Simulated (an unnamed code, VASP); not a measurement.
**BaZn2As2 in two plane-wave programs**

Aim: how closely do two programs agree when they are given the same cell, functional and k mesh?

Program: the unnamed code. Level of theory: plane waves, with VASP 6.6.1 beside it; single point at LDA. Results are calculated unless marked as measured.

### Step 1. The starting structure

The structure is tetragonal, space group I4/mmm (No. 139). Conventional cell: a = 4.108 Å, b = 4.108 Å, c = 13.622 Å, α = 90.00°, β = 90.00°, γ = 90.00°. Ba has 8 As at 3.46 Å nearest. Zn has 4 As at 2.55 Å nearest. Nearest to As lie 4 Zn at 2.55 Å and 4 Ba at 3.46 Å. Farther neighbours are not listed.

Coordinates:

```cif
data_structure
_symmetry_space_group_name_H-M 'I4/mmm'
_symmetry_Int_Tables_number 139
_cell_length_a 4.1076
_cell_length_b 4.1076
_cell_length_c 13.6219
_cell_angle_alpha 90.000
_cell_angle_beta 90.000
_cell_angle_gamma 90.000
_cell_volume 229.83
loop_
_atom_site_label
_atom_site_type_symbol
_atom_site_symmetry_multiplicity
_atom_site_Wyckoff_symbol
_atom_site_fract_x
_atom_site_fract_y
_atom_site_fract_z
_atom_site_occupancy
Ba1 Ba 2 a 0.00000 0.00000 0.00000 1
Zn1 Zn 4 d 0.00000 0.50000 0.25000 1
As1 As 4 e 0.50000 0.50000 0.13861 1
```

### Step 2. VASP: single point, LDA

A single point gives forces, pressure and levels at one fixed geometry, so differences don't come from the geometry; what else differs is listed under the comparison.

Lines of VASP's logs that name or quote its potential files are left out.

INCAR

```
SYSTEM = BaZn2As2
PREC = Accurate
ENCUT = 350
EDIFF = 1E-08
NELM = 100
ISMEAR = 0
SIGMA = 0.01
LREAL = .FALSE.
ALGO = Normal
GGA = CA
NBANDS = 28
LORBIT = 11
LWAVE = .TRUE.
LCHARG = .FALSE.
KPAR = 8
```

POSCAR

```
BaZn2As2
1.0
   -2.0537858606      2.0537858606      6.8109733398
    2.0537858606     -2.0537858606      6.8109733398
    2.0537858606      2.0537858606     -6.8109733398
Ba Zn As
1 2 2
Direct
    0.0000000000      0.0000000000      0.0000000000
    0.7500000000      0.2500000000      0.5000000000
    0.2500000000      0.7500000000      0.5000000000
    0.6386108800      0.6386108800      0.0000000000
    0.3613891200      0.3613891200      0.0000000000
```

KPOINTS

```
Automatic mesh
0
Gamma
4 4 4
0 0 0
```

Potentials, in the order of the species: Ba_sv_GW, Zn_GW and As_GW (LDA family, release 64).

On the command line:

```console
mpirun -np 8 vasp_std
```

Numbers of over 12 decimals in the logs are rounded to 6 here.

Log:

```text
[banner, memory and clock lines left out]
running    8 mpi-ranks, on    1 nodes
 distrk:  each k-point on    1 cores,    8 groups
 distr:  one band on    1 cores,    1 groups

 POSCAR found type information on POSCAR BaZnAs
 POSCAR found :  3 types and       5 ions
|                                                                             |
|           W    W    AA    RRRRR   N    N  II  N    N   GGGG   !!!           |
|           W    W   A  A   R    R  NN   N  II  NN   N  G    G  !!!           |
|           W    W  A    A  R    R  N N  N  II  N N  N  G       !!!           |
|           W WW W  AAAAAA  RRRRR   N  N N  II  N  N N  G  GGG   !            |
|           WW  WW  A    A  R   R   N   NN  II  N   NN  G    G                |
|           W    W  A    A  R    R  N    N  II  N    N   GGGG   !!!           |
|                                                                             |
|     For optimal performance we recommend to set                             |
|       NCORE = 2 up to number-of-cores-per-socket                            |
|     NCORE specifies how many cores store one orbital (NPAR=cpu/NCORE).      |
|     This setting can greatly improve the performance of VASP for DFT.       |
|     The default, NCORE=1 might be grossly inefficient on modern             |
|     multi-core architectures or massively parallel machines. Do your        |
|     Unfortunately you need to use the default for GW and RPA                |
|     calculations (for HF NCORE is supported but not extensively tested      |
|     yet).                                                                   |
|                                                                             |

 LDA part: xc-table for (Slater(with rela. corr.)+CA(PZ))
 , standard interpolation
 POSCAR, INCAR and KPOINTS ok, starting setup
 FFT: planning ... GRIDC
 FFT: planning ... GRID_SOFT
 FFT: planning ... GRID
 WAVECAR not read
 entering main loop
       N       E                     dE             d eps       ncg     rms          rms(c)
DAV:   1     0.401025073059E+03    0.40103E+03   -0.13678E+04   728   0.171E+03
DAV:   2     0.493463950538E+02   -0.35168E+03   -0.34213E+03   812   0.418E+02
DAV:   3    -0.201351890923E+02   -0.69482E+02   -0.68149E+02  1184   0.225E+02
DAV:   4    -0.245165855622E+02   -0.43814E+01   -0.43534E+01  1168   0.517E+01
DAV:   5    -0.246647783354E+02   -0.14819E+00   -0.14800E+00  1192   0.988E+00    0.203E+01
DAV:   6    -0.230317638196E+02    0.16330E+01   -0.49869E+00  1144   0.713E+01    0.131E+01
DAV:   7    -0.229431468075E+02    0.88617E-01   -0.37860E+00  1232   0.298E+01    0.107E+01
DAV:   8    -0.229316121873E+02    0.11535E-01   -0.28838E-01  1168   0.855E+00    0.890E+00
DAV:   9    -0.229100036748E+02    0.21609E-01   -0.21127E-02  1248   0.179E+00    0.358E+00
DAV:  10    -0.228532823746E+02    0.56721E-01   -0.20609E-01  1048   0.622E+00    0.121E+00
DAV:  11    -0.228544706368E+02   -0.11883E-02   -0.14234E-02  1104   0.769E-01    0.267E-01
DAV:  12    -0.228544628967E+02    0.77401E-05   -0.64563E-04  1416   0.267E-01    0.365E-01
DAV:  13    -0.228544502887E+02    0.12608E-04   -0.59754E-05  1104   0.486E-02    0.326E-02
DAV:  14    -0.228544524848E+02   -0.21961E-05   -0.30548E-05  1200   0.104E-01    0.395E-02
DAV:  15    -0.228544485104E+02    0.39744E-05   -0.91869E-06  1232   0.390E-02    0.197E-02
DAV:  16    -0.228544485706E+02   -0.60210E-07   -0.16887E-06  1176   0.217E-02    0.200E-02
DAV:  17    -0.228544485533E+02    0.17301E-07   -0.19397E-07  1152   0.961E-03    0.161E-02
DAV:  18    -0.228544485325E+02    0.20756E-07   -0.94572E-08   800   0.155E-03    0.123E-02
DAV:  19    -0.228544485280E+02    0.45138E-08   -0.94438E-09   552   0.115E-03
   1 F= -.22854449E+02 E0= -.22854303E+02  d E =-.291382E-03
 writing wavefunctions
```

OUTCAR, selected parts (step 2):

```text
ion  position               nearest neighbor table
   1  0.000  0.000  0.000-
   2  0.750  0.250  0.500-   5 2.55   4 2.55   5 2.55   4 2.55   3 2.90   3 2.90   3 2.90   3 2.90

  LATTYP: Found a body centered tetragonal cell.
 ALAT       =     4.1075717212
 C/A-ratio  =     3.3163016021

 Subroutine GETGRP returns: Found 16 space group operations
 (whereof 16 operations were pure point group operations)

The static configuration has the point symmetry D_4h.

 Found     13 irreducible k-points:

   k-points           NKPTS =     13   k-points in BZ     NKDIM =     13   number of bands    NBANDS=     28

   dimension x,y,z NGX =    48 NGY =   48 NGZ =   48
   dimension x,y,z NGXF=    96 NGYF=   96 NGZF=   96

   ENCUT  =  350.0 eV  25.72 Ry    5.07 a.u.  11.29 11.29 11.29*2*pi/ulx,y,z

   NELECT =      44.0000    total number of electrons

 k-points in reciprocal lattice and weights: Automatic mesh
   0.00000000  0.00000000  0.00000000       0.016
   0.25000000  0.00000000 -0.00000000       0.125
   0.50000000  0.00000000 -0.00000000       0.062
   0.25000000  0.25000000 -0.00000000       0.125
   0.50000000  0.25000000 -0.00000000       0.250
  -0.25000000  0.25000000  0.00000000       0.062
   0.50000000  0.50000000 -0.00000000       0.031
   0.25000000  0.25000000  0.25000000       0.031
  -0.25000000  0.25000000  0.25000000       0.062
   0.50000000  0.50000000  0.25000000       0.062
  -0.25000000  0.50000000  0.25000000       0.125
  -0.25000000 -0.25000000  0.25000000       0.031
   0.50000000  0.50000000  0.50000000       0.016

 average (electrostatic) potential at core
       1 -72.7196       2 -64.5730       3 -64.5730       4 -52.0702       5 -52.0702

 E-fermi :   5.2466

 k-point     1 :       0.0000    0.0000    0.0000
  band No.  band energies     occupation
    ...
     17       0.2623      2.00000
     18       2.8949      2.00000
     19       2.8949      2.00000
     20       5.2422      1.46320
     21       5.2422      1.46320
     22       5.4683      0.00000
     23       5.6094      0.00000
     24       5.9308      0.00000
     25       6.4995      0.00000
     26       7.4463      0.00000
    ...

 k-point     2 :       0.2500    0.0000   -0.0000
  band No.  band energies     occupation
    ...
     18       1.1340      2.00000
     19       3.1864      2.00000
     20       3.4394      2.00000
     21       4.7639      2.00000
     22       4.8645      2.00000
     23       6.5596      0.00000
     24       6.9035      0.00000
     25       7.6422      0.00000
     26       8.6041      0.00000
     27       9.2376      0.00000
    ...

 k-point     3 :       0.5000    0.0000   -0.0000
  band No.  band energies     occupation
    ...
     18       0.2556      2.00000
     19       3.5888      2.00000
     20       3.6852      2.00000
     21       4.1190      2.00000
     22       4.6110      2.00000
     23       6.2017      0.00000
     24       7.0437      0.00000
     25       7.6185      0.00000
     26       8.1095      0.00000
     27       9.0885      0.00000
    ...

  Total       -2.3656464     -2.3656464     -3.1102416      0.0000000      0.0000000      0.0000000
  in kB      -32.9822985    -32.9822985    -43.3635883      0.0000000      0.0000000      0.0000000
  external PRESSURE =     -36.4427284 kB  Pullay stress =       0.0000000 kB

  energy-cutoff  :      350.00
  volume of cell :      114.92
      direct lattice vectors                 reciprocal lattice vectors
    -2.053785861  2.053785861  6.810973340     0.000000000  0.243452840  0.073410947
     2.053785861 -2.053785861  6.810973340     0.243452840  0.000000000  0.073410947
     2.053785861  2.053785861 -6.810973340     0.243452840  0.243452840  0.000000000

 POSITION                                       TOTAL-FORCE (eV/Angst)
 -----------------------------------------------------------------------------------
      0.00000      0.00000      0.00000         0.000000      0.000000     -0.000000
     -0.00000      2.05379      3.40549         0.000000      0.000000     -0.000000
      2.05379     -0.00000      3.40549         0.000000      0.000000     -0.000000
      0.00000      0.00000      8.69912        -0.000000     -0.000000     -0.081123
      0.00000      0.00000      4.92282         0.000000      0.000000      0.081123
 -----------------------------------------------------------------------------------
    total drift:                                0.000000     -0.000000      0.000000

  FREE ENERGIE OF THE ION-ELECTRON SYSTEM (eV)
  ---------------------------------------------------
  free  energy   TOTEN  =       -22.8544485280 eV

  energy  without entropy=      -22.8541571460  energy(sigma->0) =      -22.85430284

 total charge
# of ion       s       p       d       f       tot
--------------------------------------------------
    1        2.549   5.635   0.296   0.035   8.514
    2        0.532   0.455   9.741   0.000  10.727
    3        0.532   0.455   9.741   0.000  10.727
    4        1.210   1.555   0.022   0.000   2.788
    5        1.210   1.555   0.022   0.000   2.788
--------------------------------------------------
tot          6.033   9.654  19.822   0.035  35.544

[... 3 further parts left out ...]
```

The run ends at a pressure of -3.64 GPa, with forces up to 0.081 eV/Å.

### Step 3. The unnamed code: single point, LDA

The unnamed code runs on its default PAW (the set named soft_2) files.

The same cell, functional (in two slightly different forms), mesh and smearing now go to the unnamed code, which takes its cutoff from its data sets.

input.yaml

```yaml
crystal:
  lattice:
    - [-2.0537858606, 2.0537858606, 6.8109733398]
    - [2.0537858606, -2.0537858606, 6.8109733398]
    - [2.0537858606, 2.0537858606, -6.8109733398]
  atoms:
    - { symbol: Ba, position: [0.0, 0.0, 0.0] }
    - { symbol: Zn, position: [0.75, 0.25, 0.5] }
    - { symbol: Zn, position: [0.25, 0.75, 0.5] }
    - { symbol: As, position: [0.63861088, 0.63861088, 0.0] }
    - { symbol: As, position: [0.36138912, 0.36138912, 0.0] }
hamiltonian:
  xc: lda
  pseudopotentials: { kind: paw }
kpoints:
  mp_grid: { grid: [4, 4, 4] }
scf:
  occupations: { method: gaussian, width: 0.01 }
  n_extra_bands: 5
output:
  forces: true
  stress: true
  eigenvalues: true
```

On the command line:

```console
dft run input.yaml --threads 2 --pin off --max-ram 4608MiB --backend cpu --events-out ev --progress --plain --runs-dir out
```

Log:

```text
basis.fft_grid_basis auto: the FFT boxes are laid along the combinations [[1, 0, 1], [0, 1, 1], [0, 0, 1]] of the cell's own vectors, 4.108, 4.108 and 7.404 Å long. The dense box has 30×30×50 points. Along the cell's own vectors, as sized, it would have 50×50×50, 2.78 times as many. Of the 16 symmetry operations that the crystal satisfies within crystal.symmetry.tolerance (time reversal apart; of a slab, those that k [...]
scf.n_extra_bands = 5 over 32 filled bands (N_el = 64.0): the run solves 37 bands
Engine: dft, x86_64-unknown-linux-gnu
Pseudopotentials: kind: paw
Pseudopotential: Ba, paw, valence charge 10, recommended cutoff 420 eV (normal), Ba.paw
Pseudopotential: Zn, paw, valence charge 12, recommended cutoff 420 eV (normal), Zn.paw
Pseudopotential: As, paw, valence charge 15, recommended cutoff 420 eV (normal), As.paw
Functional definition: SPW92
  exchange = slater_x
  correlation = pw_c
Crystal: 5 atoms, lattice volume = 114.916 Å³
Basis set: ecut = 420 eV, 2251 PW (Γ), FFT grids on a1+a3, a2+a3, a3
Bands: 37, of which v1, the nominal top of the filled ones, is band 32 counted from 1 (31 counted from 0)
Symmetry: 16 space group operations
Space group: I4/mmm (ITA 139), of the structure as read, at distance tolerance 4.9e-5 Å
k-points: 13 of 64
Non-local potential: Ba, projectors of the file, l = 0: 3, l = 1: 2, l = 2: 2, l = 3: 2
Non-local potential: Zn, projectors of the file, l = 0: 2, l = 1: 2, l = 2: 3, l = 3: 1
Non-local potential: As, projectors of the file, l = 0: 2, l = 1: 2, l = 2: 3, l = 3: 1
PAW form: soft (Blöchl's): semilocal exchange-correlation on the pseudo side does not see the compensation charge
PAW frozen core: Ba, regenerated for the run's functional, and the local potential with it (the file was generated under x = pbe(κ = 0.804, μ = 0.219515), c = pbe(β = 0.066725))
PAW frozen core: Zn, regenerated for the run's functional, and the local potential with it (the file was generated under x = pbe(κ = 0.804, μ = 0.219515), c = pbe(β = 0.066725))
PAW frozen core: As, regenerated for the run's functional, and the local potential with it (the file was generated under x = pbe(κ = 0.804, μ = 0.219515), c = pbe(β = 0.066725))
PAW one-centre angular grid: Ba, 194 points (default); XC on 64 Gauss nodes
PAW one-centre angular grid: Zn, 590 points (default); XC on 64 Gauss nodes
PAW one-centre angular grid: As, 590 points (default); XC on 64 Gauss nodes
Initial density: superposition of atomic densities (neutral atoms: chi_scale 0, normalization atom), corrected by the library's trained network
Initial wavefunctions: pseudopotential atomic-orbital guess
Functional: x = slater, c = lda
SCF iter   1: F=—  HF=-21822.601091 eV  |F-HF|=—  |Δ(HF+E_count)|=         —  Δρ=4.77e-3  dr2=1.27e-2  ethr=1.77e-3  ⟨swp⟩=9.7  Hψ=2266  notcnv=0
preconditioner: auto → Resta (q_TF=auto, 2.475 Å⁻¹)  ε∞=6.4  [insulator: Δε(μ)=0.022 eV  Ē_g=9.676 eV  σ=0.010 eV  W_gap=0.88  n_scr=32 (ndim 8)  ℏωp=22.4 eV  f_vac=0.003  D(μ)=2.11/eV (n_scr^D=10)  ε∞_Penn≈6.4]
SCF iter   2: F=—  HF=-21822.597458 eV  |F-HF|=—  |Δ(HF+E_count)|=   3.63e-3  Δρ=2.09e-3  dr2=3.00e-3  ethr=1.99e-5  ⟨swp⟩=2.2  Hψ=922  notcnv=0  defer=12
preconditioner: auto → Kerker (q_TF=auto, 2.475 Å⁻¹)  [metal: Δε(μ)=0.009 eV  Ē_g=9.708 eV  σ=0.010 eV  W_gap=0.50  n_scr=32 (ndim 8)  ℏωp=22.4 eV  f_vac=0.003  D(μ)=5.64/eV (n_scr^D=50)]
SCF iter   3: F=—  HF=-21822.597021 eV  |F-HF|=—  |Δ(HF+E_count)|=   4.37e-4  Δρ=1.40e-3  dr2=1.40e-3  ethr=4.69e-6  ⟨swp⟩=2.0  Hψ=742  notcnv=0  defer=12
SCF iter   4: F=—  HF=-21822.596837 eV  |F-HF|=—  |Δ(HF+E_count)|=   1.84e-4  Δρ=3.51e-4  dr2=2.06e-4  ethr=2.19e-6  ⟨swp⟩=2.0  Hψ=729  notcnv=0  defer=12
SCF iter   5: F=—  HF=-21822.596799 eV  |F-HF|=—  |Δ(HF+E_count)|=   3.82e-5  Δρ=1.09e-4  dr2=2.45e-5  ethr=3.22e-7  ⟨swp⟩=2.1  Hψ=738  notcnv=0  defer=12
SCF iter   6: F=—  HF=-21822.596792 eV  |F-HF|=—  |Δ(HF+E_count)|=   6.66e-6  Δρ=4.88e-5  dr2=7.89e-6  ethr=3.82e-8  ⟨swp⟩=2.0  Hψ=881  notcnv=0  defer=12
SCF iter   7: F=—  HF=-21822.596790 eV  |F-HF|=—  |Δ(HF+E_count)|=   2.17e-6  Δρ=2.02e-5  dr2=8.08e-7  ethr=1.23e-8  ⟨swp⟩=2.0  Hψ=885  notcnv=0  defer=12
SCF iter   8: F=-21822.596790 eV  HF=-21822.596790 eV  |F-HF|=3.21e-8  |Δ(HF+E_count)|=   2.22e-7  Δρ=5.03e-6  dr2=6.94e-8  ethr=1.56e-10  ⟨swp⟩=7.9  Hψ=2469  notcnv=0
SCF 1 converged in 8 iterations: F = -21822.596790 eV  dr2 = 6.94e-8
  greatest PAW one-centre occupation: 0.999 electrons in one spin orbital (limit 2), on the As atom at site 4 (counted from 0), in its partial waves of l = 2
SCF converged after 8 iterations
Free energy (F): -21822.596790 eV
Harris-Foulkes:  -21822.596790 eV  (|F-HF|=3.21e-8)
Internal energy: -21822.596514 eV  (E = F + TS)
E sigma→0 (E₀):  -21822.596652 eV
Entropy (-TS):   -0.000276 eV (-0.055 meV/atom)
Fermi energy:    9.726950 eV
--- Per-component energies (eV) ---
  E_band       = -436.456880
  E_kinetic    = 641.017556
  E_local      = -8327.354017  (includes V_loc(G=0)·N_el)
  E_nonlocal   = -38.965552
  E_hartree    = 4036.280308
  E_xc         = -597.590481
  E_vxc        = -404.365437  (∫ρ·V_xc dr)
  E_paw        = -12076.506427  (= ΣΔE_a)
  E_vpaw       = -379.346677  (= ΣTr[D̂ρ^β])
  E_aug_tail   = -0.000736  (compensation charges beyond the density's cutoff)
  E_ewald      = -5467.024424
  E_core_change = 7.547258  (= ΣΔE_core)
  E_smearing   = -0.000276  (= −TS)
  E_closure    = -0.000000  (closes the sum)
  Σ components = -21822.596790   (vs F -21822.596790, Δ=0.00e0)
--- Forces (eV/Å), atoms counted from 1 ---
  atom   1  Ba     0.00000000    -0.00000000    -0.00000000
  atom   2  Zn    -0.00000000     0.00000000     0.00000000
  atom   3  Zn     0.00000000     0.00000000    -0.00000000
  atom   4  As     0.00000000     0.00000000    -0.05228311
  atom   5  As    -0.00000000     0.00000000     0.05228311
  max |Σ_I F_I| component: 9.11e-18 eV/Å
--- Stress (GPa, compression-positive) ---
       -3.302390      -0.000000      -0.000000
       -0.000000      -3.302390      -0.000000
       -0.000000      -0.000000      -4.351015
  P = ⅓ Tr σ = -3.6519 GPa (-36.519 kbar)
--- Band table (eV; the first three rows and the last of 13) ---
  k-point 0: bands = [... 28 lower, 7.3833, 9.7220, 9.7220, 9.9470, 10.0966, 10.4013, 10.9522, 11.9313, ... 1 higher]
  k-point 1: bands = [... 28 lower, 6.6349, 7.8356, 8.0197, 9.3436, 11.6298, 12.0725, 12.4281, 12.4551, ... 1 higher]
  k-point 2: bands = [... 28 lower, 6.1573, 6.5166, 7.1836, 7.5591, 10.8707, 11.3987, 12.6117, 13.3658, ... 1 higher]
  k-point 12: bands = [... 28 lower, 7.5717, 7.5717, 9.4177, 9.4177, 9.5722, 10.5899, 11.7969, 13.0758, ... 1 higher]
```

The job ended after 0.93 s (2 threads of AMD EPYC 9R45, shared host; peak memory 0.45 GiB).

The run ends at a pressure of -3.65 GPa, with forces up to 0.052 eV/Å.

### Step 4. Differences

Known differences besides the potentials themselves: the two LDA forms differ slightly; the data sets hold 64 valence electrons in the unnamed code (default PAW (the set named soft_2) files) and 44 in VASP; the cutoff is 420 eV in the unnamed code and 350 eV in VASP; VASP's log shows a relativistic correction to its local exchange, the unnamed code's none. Total energies have different zeros and are not compared.

Forces (eV/Å; atoms numbered as in POSCAR):

```tsv
atom	unnamed code x, y, z	VASP x, y, z
Ba1	0.000, 0.000, 0.000	0.000, 0.000, 0.000
Zn2	0.000, 0.000, 0.000	0.000, 0.000, 0.000
Zn3	0.000, 0.000, 0.000	0.000, 0.000, 0.000
As4	0.000, 0.000, -0.052	0.000, 0.000, -0.081
As5	0.000, 0.000, 0.052	0.000, 0.000, 0.081
```

The forces differ by 11 meV/Å r.m.s., which is 35.6 % of the r.m.s. force of 0.03 eV/Å (both taken over all components). Not compared: the pressure (VASP's GW data sets at this cutoff don't carry it).

### Step 5. Outcome

- r.m.s. force difference (single point, LDA): 11 meV/Å

In words: The r.m.s. force difference is 11 meV/Å (single point, LDA), within the 12 meV/Å picked in this series as the mark of a large difference. How closely two codes agree says nothing of how well the functional describes the real material.

[Lines on the potential files, build, host, timing and source positions are cut from VASP's logs without a mark.]

[Logs are printed without paths, hosts, clocks, repeated set-up lines and the standing remarks that a program may print on its own settings, such as how far it seeks lower states.]

[Hosts, paths, dates, database ids (printed as entryN), source tags and the programs' standing remarks are cut or masked in the printed files.]
